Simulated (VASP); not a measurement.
# Hg4Pt (Im-3m) in VASP: a series of runs, part 2 of 3

VASP 6.6.1.

## (3) Relaxation of cell and atoms, r2SCAN, target pressure 10 GPa, at which the enthalpy is minimised

This run uses another cell than the first one, of 22.39 Å³/atom.

Contents of POSCAR:

```
Hg4Pt
1.0
   -3.0360506351      3.0360506351      3.0360506351
    3.0360506351     -3.0360506351      3.0360506351
    3.0360506351      3.0360506351     -3.0360506351
Hg Pt
4 1
Direct
    0.5000000000      0.5000000000      0.5000000000
    0.5000000000      0.0000000000      0.0000000000
    0.0000000000      0.0000000000      0.5000000000
    0.0000000000      0.5000000000      0.0000000000
    0.0000000000      0.0000000000      0.0000000000
```

Contents of INCAR.step1:

```
ALGO = Normal
EDIFF = 1E-4
ENCUT = 600
GGA = PE
ISMEAR = 0
LASPH = T
LCHARG = F
LREAL = F
LWAVE = T
NELM = 100
PREC = Accurate
SIGMA = 0.1
```

Contents of INCAR.step2:

```
ALGO = Normal
EDIFF = 1E-6
EDIFFG = -0.008
ENCUT = 600
IBRION = 2
ISIF = 3
ISMEAR = 0
ISTART = 1
LASPH = T
LCHARG = F
LMIXTAU = T
LREAL = F
LWAVE = F
METAGGA = R2SCAN
NELM = 100
NSW = 70
PREC = Accurate
PSTRESS = 100.0
SIGMA = 0.1
```

Contents of KPOINTS:

```
k-points
0
Gamma
  8 8 8
```

Potentials or basis: VASP PAW PBE potentials, release 64 (Hg, Pt).

Run with:

```bash
cat potpaw_PBE.64/Hg/POTCAR potpaw_PBE.64/Pt/POTCAR > POTCAR
cp INCAR.step1 INCAR
mpirun -np 1 vasp_std > vasp.out
cp INCAR.step2 INCAR
mpirun -np 1 vasp_std > vasp.out
```

Run time: 37 min. Hardware: 1 thread of Intel Xeon 8259CL, shared host; peak memory 0.37 GiB.

It converged, with:

```yaml
Free_energy: -249.2558 eV
Relaxed_volume: 22.70 Å³/atom
Relaxed_cell: a = 5.283 Å, b = 5.283 Å, c = 5.283 Å, α = 109.47°, β = 109.47°, γ = 109.47°
Space_group_after_relaxing_to_0.1_Å: Im-3m (No. 229)
Energy_change_on_relaxing_the_run_minimises_the_enthalpy: -21.2 meV/atom
Ionic_steps: 3
Pressure_after_relaxing: 10.0 GPa
Band_gap_on_the_k_mesh: zero (bands 29 and 30 overlap by 0.71 eV)
```

Step by step:
| step | energy change (eV) | largest force (eV/Å) | pressure (GPa) | volume (Å³) |
| --- | --- | --- | --- | --- |
| 1 | 0.0000 | 0.0000 | 11.87 | 111.94 |
| 2 | -0.2505 | 0.0000 | 7.06 | 116.22 |
| 3 | -0.1062 | 0.0000 | 9.99 | 113.50 |

Final structure:
```
CELL_PARAMETERS angstrom
-3.05008 3.05008 3.05008
3.05008 -3.05008 3.05008
3.05008 3.05008 -3.05008
ATOMIC_POSITIONS crystal
Hg 0.50000 0.50000 0.50000
Hg 0.50000 0.00000 0.00000
Hg 0.00000 0.00000 0.50000
Hg 0.00000 0.50000 0.00000
Pt 0.00000 0.00000 0.00000
```

Levels at points of the mesh, in eV from the Fermi level:
```tsv
k point	band 27	band 28	band 29	band 30	band 31	band 32
(0.00, 0.00, 0.00)	-0.12	-0.12	-0.12	1.08	1.08	1.08
(0.50, 0.00, 0.00)	-2.85	-2.58	0.07	0.87	1.36	3.79
(0.50, 0.50, 0.50)	-3.77	-3.77	-3.77	-0.58	-0.58	3.42
```

Caveat: the cell is relaxed towards a set pressure, so the run minimises the enthalpy, not the energy; the PAW data sets were made with another functional, which shifts forces and pressure a little; spin-orbit coupling is left out, which moves the levels of the heavy elements.

## (4) Single point, r2SCAN

This run uses another cell than the first one, of 25.54 Å³/atom.

Edit POSCAR of step 3 so:

```diff
@@ -2,5 +2,5 @@
 1.0
-   -3.0360506351      3.0360506351      3.0360506351
-    3.0360506351     -3.0360506351      3.0360506351
-    3.0360506351      3.0360506351     -3.0360506351
+   -3.1724680841      3.1724680841      3.1724680841
+    3.1724680841     -3.1724680841      3.1724680841
+    3.1724680841      3.1724680841     -3.1724680841
 Hg Pt
```

Contents of INCAR.step1:

```
SYSTEM = Hg4Pt
ALGO = Normal
EDIFF = 1E-4
ENCUT = 520
GGA = PE
ISMEAR = 0
LASPH = .True.
LCHARG = .False.
LREAL = .False.
LWAVE = .True.
NBANDS = 37
NELM = 100
PREC = Accurate
SIGMA = 0.1
```

Contents of INCAR.step2:

```
SYSTEM = Hg4Pt
ALGO = Normal
EDIFF = 1E-6
ENCUT = 520
ISIF = 2
ISMEAR = 0
ISTART = 1
LASPH = .True.
LCHARG = .False.
LMIXTAU = .True.
LREAL = .False.
LWAVE = .False.
METAGGA = R2SCAN
NBANDS = 37
NELM = 100
PREC = Accurate
SIGMA = 0.1
```

Contents of KPOINTS:

```
k-points
0
Gamma
  8 8 8
  0 0 0
```

Potentials or basis: VASP PAW PBE potentials, release 64 (Hg, Pt).

Run with:

```bash
cat potpaw_PBE.64/Hg/POTCAR potpaw_PBE.64/Pt/POTCAR > POTCAR
cp INCAR.step1 INCAR
mpirun -np 1 vasp_std > vasp.out
cp INCAR.step2 INCAR
mpirun -np 1 vasp_std > vasp.out
```

OUTCAR:

```text
SYSTEM = Hg4Pt
   EDIFF = 1E-6
   ENCUT = 520
   ISIF = 2
   ISMEAR = 0
   ISTART = 1
   LASPH = .True.
   LREAL = .False.
   METAGGA = R2SCAN
   NELM = 100
   PREC = Accurate

 ion  position               nearest neighbor table
   1  0.500  0.500  0.500-   5 2.75   5 2.75   4 3.17   2 3.17   2 3.17   4 3.17   3 3.17   3 3.17

   2  0.500  0.000  0.000-   5 2.75   5 2.75   4 3.17   1 3.17   1 3.17   3 3.17   3 3.17   4 3.17

   3  0.000  0.000  0.500-   5 2.75   5 2.75   4 3.17   1 3.17   2 3.17   4 3.17   2 3.17   1 3.17

   4  0.000  0.500  0.000-   5 2.75   5 2.75   3 3.17   1 3.17   2 3.17   3 3.17   1 3.17   2 3.17

   5  0.000  0.000  0.000-   1 2.75   2 2.75   3 2.75   4 2.75   3 2.75   4 2.75   2 2.75   1 2.75

  LATTYP: Found a body centered cubic cell.
 ALAT       =     6.3449361682

  Lattice vectors:

 A1 = (  -3.1724680841,   3.1724680841,   3.1724680841)
 A2 = (   3.1724680841,  -3.1724680841,   3.1724680841)
 A3 = (   3.1724680841,   3.1724680841,  -3.1724680841)

Analysis of symmetry for initial positions (statically):
=====================================================================
 Subroutine PRICEL returns:
 Original cell was already a primitive cell.

 Routine SETGRP: Setting up the symmetry group for a
 body centered cubic supercell.

 Subroutine GETGRP returns: Found 48 space group operations
 (whereof 48 operations were pure point group operations)
 out of a pool of 48 trial point group operations.

The static configuration has the point symmetry O_h .

Analysis of symmetry for dynamics (positions and initial velocities):
=====================================================================
 Subroutine PRICEL returns:
 Original cell was already a primitive cell.

[... 129 lines left out ...]
   EFERMI_NEDOS =   21; number of points for ismear=-14 and -15
   IALGO  =     38    algorithm
   IMIX   =      4    mixing-type and parameters
     AMIX     =   0.40;   BMIX     =  1.00
     AMIX_MAG =   1.60;   BMIX_MAG =  1.00
  volume/ion in A,a.u.               =      25.54       172.38
  Fermi-wavevector in a.u.,A,eV,Ry     =   1.258346  2.377930 21.543953  1.583436
  Thomas-Fermi vector in A             =   2.391961
   LORBIT       =      0    0 simple, 1 ext, 2 COOP (PROOUT), +10 PAW based schemes
   METAGGA = R2SCAN    functional components
   LHFCALC =     F    Hartree Fock is set to
   AEXX    =    0.0000 exact exchange contribution
   IVDW    =     0    specifies the selected vdW correction
   LEPSILON=     F    determine dielectric tensor
   LRPA    =     F    only Hartree local field effects (RPA)
 non-spin polarized calculation
 Gauss-broadening in eV      SIGMA  =   0.10
  energy-cutoff  :      520.00
  volume of cell :      127.72
 maximum number of plane-waves:      3468
 NGX is ok and might be reduce to    42
   NGX = 21   NGY = 21   NGZ = 21

 number of electron      57.9999988 magnetization

 Free energy of the ion-electron system (eV)
  ---------------------------------------------------
  ext. energy  EPLUGINS =         0.00000000
  ---------------------------------------------------
  free energy    TOTEN  =      -249.57773195 eV

  energy without entropy =     -249.57198757  energy(sigma->0) =     -249.57485976

 E-fermi :   2.9730     XC(G=0): -10.8888

 val. band max:        2.8963643901   @ k =   0.0000   0.0000   0.0000
 cond. band min:       2.9985331403   @ k =   0.1250   0.0000   0.0000
 fundamental gap:      0.1021687501
 Fermi energy:         2.9730300314

 k-point     1 :       0.0000    0.0000    0.0000
  band No.  band energies     occupation
      1      -6.7229      2.00000
      2      -5.6589      2.00000
      3      -5.6589      2.00000
      4      -5.5194      2.00000
      5      -5.5194      2.00000
      6      -5.5194      2.00000
[... 949 lines left out ...]
     36      10.6358      0.00000
     37      10.9001      0.00000

 [... further k-points ...]

------------------------ aborting loop because EDIFF is reached ----------------------------------------

  FORCE on cell =-STRESS in cart. coord.  units (eV):
  Direction    XX          YY          ZZ          XY          YZ          ZX
  --------------------------------------------------------------------------------------
  -------------------------------------------------------------------------------------
  Total       -1.1184605     -1.1184605     -1.1184605     -0.0000000     -0.0000000     -0.0000000
  in kB      -14.0307043    -14.0307043    -14.0307043     -0.0000000     -0.0000000     -0.0000000
  external PRESSURE =     -14.0307043 kB  Pullay stress =       0.0000000 kB

 VOLUME and BASIS-vectors are now :
 -----------------------------------------------------------------------------
  energy-cutoff  :      520.00
  volume of cell :      127.72
      direct lattice vectors                 reciprocal lattice vectors
    -3.172468084  3.172468084  3.172468084     0.000000000  0.157605998  0.157605998
     3.172468084 -3.172468084  3.172468084     0.157605998  0.000000000  0.157605998
     3.172468084  3.172468084 -3.172468084     0.157605998  0.157605998  0.000000000

 POSITION                                       TOTAL-FORCE (eV/Angst)
 -----------------------------------------------------------------------------------
      1.58623      1.58623      1.58623        -0.000000      0.000000     -0.000000
     -1.58623      1.58623      1.58623        -0.000000      0.000000     -0.000000
      1.58623      1.58623     -1.58623         0.000000      0.000000      0.000000
      1.58623     -1.58623      1.58623         0.000000     -0.000000     -0.000000
      0.00000      0.00000      0.00000        -0.000000      0.000000     -0.000000
 -----------------------------------------------------------------------------------
    total drift:                               -0.000000     -0.000000      0.000000

  FREE ENERGIE OF THE ION-ELECTRON SYSTEM (eV)
  ---------------------------------------------------
  free  energy   TOTEN  =      -249.5777319452 eV

  energy  without entropy=     -249.5719875698  energy(sigma->0) =     -249.57485976
```

OUTCAR.step1:

```text
SYSTEM = Hg4Pt
   EDIFF = 1E-4
   ENCUT = 520
   GGA = PE
   ISMEAR = 0
[... 1197 lines left out ...]
     -1.58623      1.58623      1.58623         0.000000     -0.000000     -0.000000
      1.58623      1.58623     -1.58623        -0.000000      0.000000     -0.000000
      1.58623     -1.58623      1.58623        -0.000000     -0.000000      0.000000
      0.00000      0.00000      0.00000        -0.000000      0.000000     -0.000000
 -----------------------------------------------------------------------------------
    total drift:                               -0.000000     -0.000000      0.000000

  FREE ENERGIE OF THE ION-ELECTRON SYSTEM (eV)
  ---------------------------------------------------
  free  energy   TOTEN  =        -7.3061581692 eV

  energy  without entropy=       -7.3000825989  energy(sigma->0) =       -7.30312038
```

OSZICAR.step1:

```text
N       E                     dE             d eps       ncg     rms          rms(c)
DAV:   1     0.475125843260E+03    0.47513E+03   -0.29075E+04  2146   0.149E+03
DAV:   2     0.943411462236E+01   -0.46569E+03   -0.44629E+03  2264   0.388E+02
DAV:   3    -0.773262215449E+01   -0.17167E+02   -0.17015E+02  2440   0.795E+01
DAV:   4    -0.784428972205E+01   -0.11167E+00   -0.11162E+00  2271   0.562E+00
DAV:   5    -0.784537493134E+01   -0.10852E-02   -0.10852E-02  2390   0.552E-01    0.115E+01
DAV:   6    -0.740306570662E+01    0.44231E+00   -0.78743E-01  2312   0.761E+00    0.785E+00
DAV:   7    -0.731316510718E+01    0.89901E-01   -0.40819E-01  2321   0.363E+00    0.241E+00
DAV:   8    -0.730891476157E+01    0.42503E-02   -0.88545E-02  2312   0.165E+00    0.677E-01
DAV:   9    -0.730601764365E+01    0.28971E-02   -0.18577E-02  2282   0.921E-01    0.214E-01
DAV:  10    -0.730614136018E+01   -0.12372E-03   -0.58634E-04  2087   0.141E-01    0.813E-02
DAV:  11    -0.730615816918E+01   -0.16809E-04   -0.18229E-04  1570   0.727E-02
   1 F= -.73061582E+01 E0= -.73031204E+01  d E =-.607557E-02
```

Wall time 3.7 min (1 thread of Intel Xeon 6975P-C (Granite Rapids), shared host); peak memory 0.35 GiB.

What came out:

```
Free energy            : -249.5777 eV
Pressure               : -1.4 GPa
Band gap on the k mesh : zero (bands 29 and 30 overlap by 0.62 eV)
```

Caveat: the PAW data sets were made with another functional, which shifts forces and pressure a little; spin-orbit coupling is left out, which moves the levels of the heavy elements.

## (5) Single point, r2SCAN

This run uses another cell than the first one, of 19.24 Å³/atom.

Edit POSCAR of step 4 so:

```diff
@@ -2,5 +2,5 @@
 1.0
-   -3.1724680841      3.1724680841      3.1724680841
-    3.1724680841     -3.1724680841      3.1724680841
-    3.1724680841      3.1724680841     -3.1724680841
+   -2.8864982573      2.8864982573      2.8864982573
+    2.8864982573     -2.8864982573      2.8864982573
+    2.8864982573      2.8864982573     -2.8864982573
 Hg Pt
```

Contents of INCAR.step1:

```
  PREC = Accurate
  ENCUT = 520
  ISMEAR = 0
  SIGMA = 0.1
  LREAL = F
  LASPH = T
  NELM = 80
  NBANDS = 37
  GGA = PE
  ALGO = Normal
  EDIFF = 1E-4
  LWAVE = T
  LCHARG = F
```

Contents of INCAR.step2:

```
  PREC = Accurate
  ENCUT = 520
  EDIFF = 1E-6
  ISMEAR = 0
  SIGMA = 0.1
  LREAL = F
  LASPH = T
  NELM = 80
  ALGO = Normal
  ISIF = 2
  LWAVE = F
  LCHARG = T
  METAGGA = R2SCAN
  LMIXTAU = T
  LELF = T
  LVHAR = T
  NBANDS = 37
  ISTART = 1
```

Contents of KPOINTS:

```
regular mesh
0
Gamma
  10 10 10
```

Run with:

```bash
cat potpaw_PBE.64/Hg/POTCAR potpaw_PBE.64/Pt/POTCAR > POTCAR
cp INCAR.step1 INCAR
mpirun -np 1 vasp_std > vasp.out
cp INCAR.step2 INCAR
mpirun -np 1 vasp_std > vasp.out
```

Wall time 4 min (1 thread of Intel Xeon 6975P-C (Granite Rapids), shared host); peak memory 0.35 GiB.

It converged, with:

| Quantity | Value |
| --- | --- |
| Free energy | -246.6751 eV |
| Pressure | 42.7 GPa |
| Band gap on the k mesh | zero (bands 29 and 30 overlap by 0.89 eV) |

Levels at points of the mesh, in eV from the Fermi level:
```csv
k point,band 26,band 27,band 28,band 29,band 30,band 31,band 32,band 33
"(0.00, 0.00, 0.00)",-2.34,-0.06,-0.06,-0.06,1.07,1.07,1.07,3.65
"(0.50, 0.00, 0.00)",-2.93,-2.75,-2.07,0.19,1.86,1.95,4.59,5.76
"(0.50, 0.50, 0.50)",-4.68,-3.23,-3.23,-3.23,-0.65,-0.65,5.38,6.50
```

Caveat: the cell stands under pressure; the PAW data sets were made with another functional, which shifts forces and pressure a little; spin-orbit coupling is left out, which moves the levels of the heavy elements.

(Continued in part 3 of 3.)
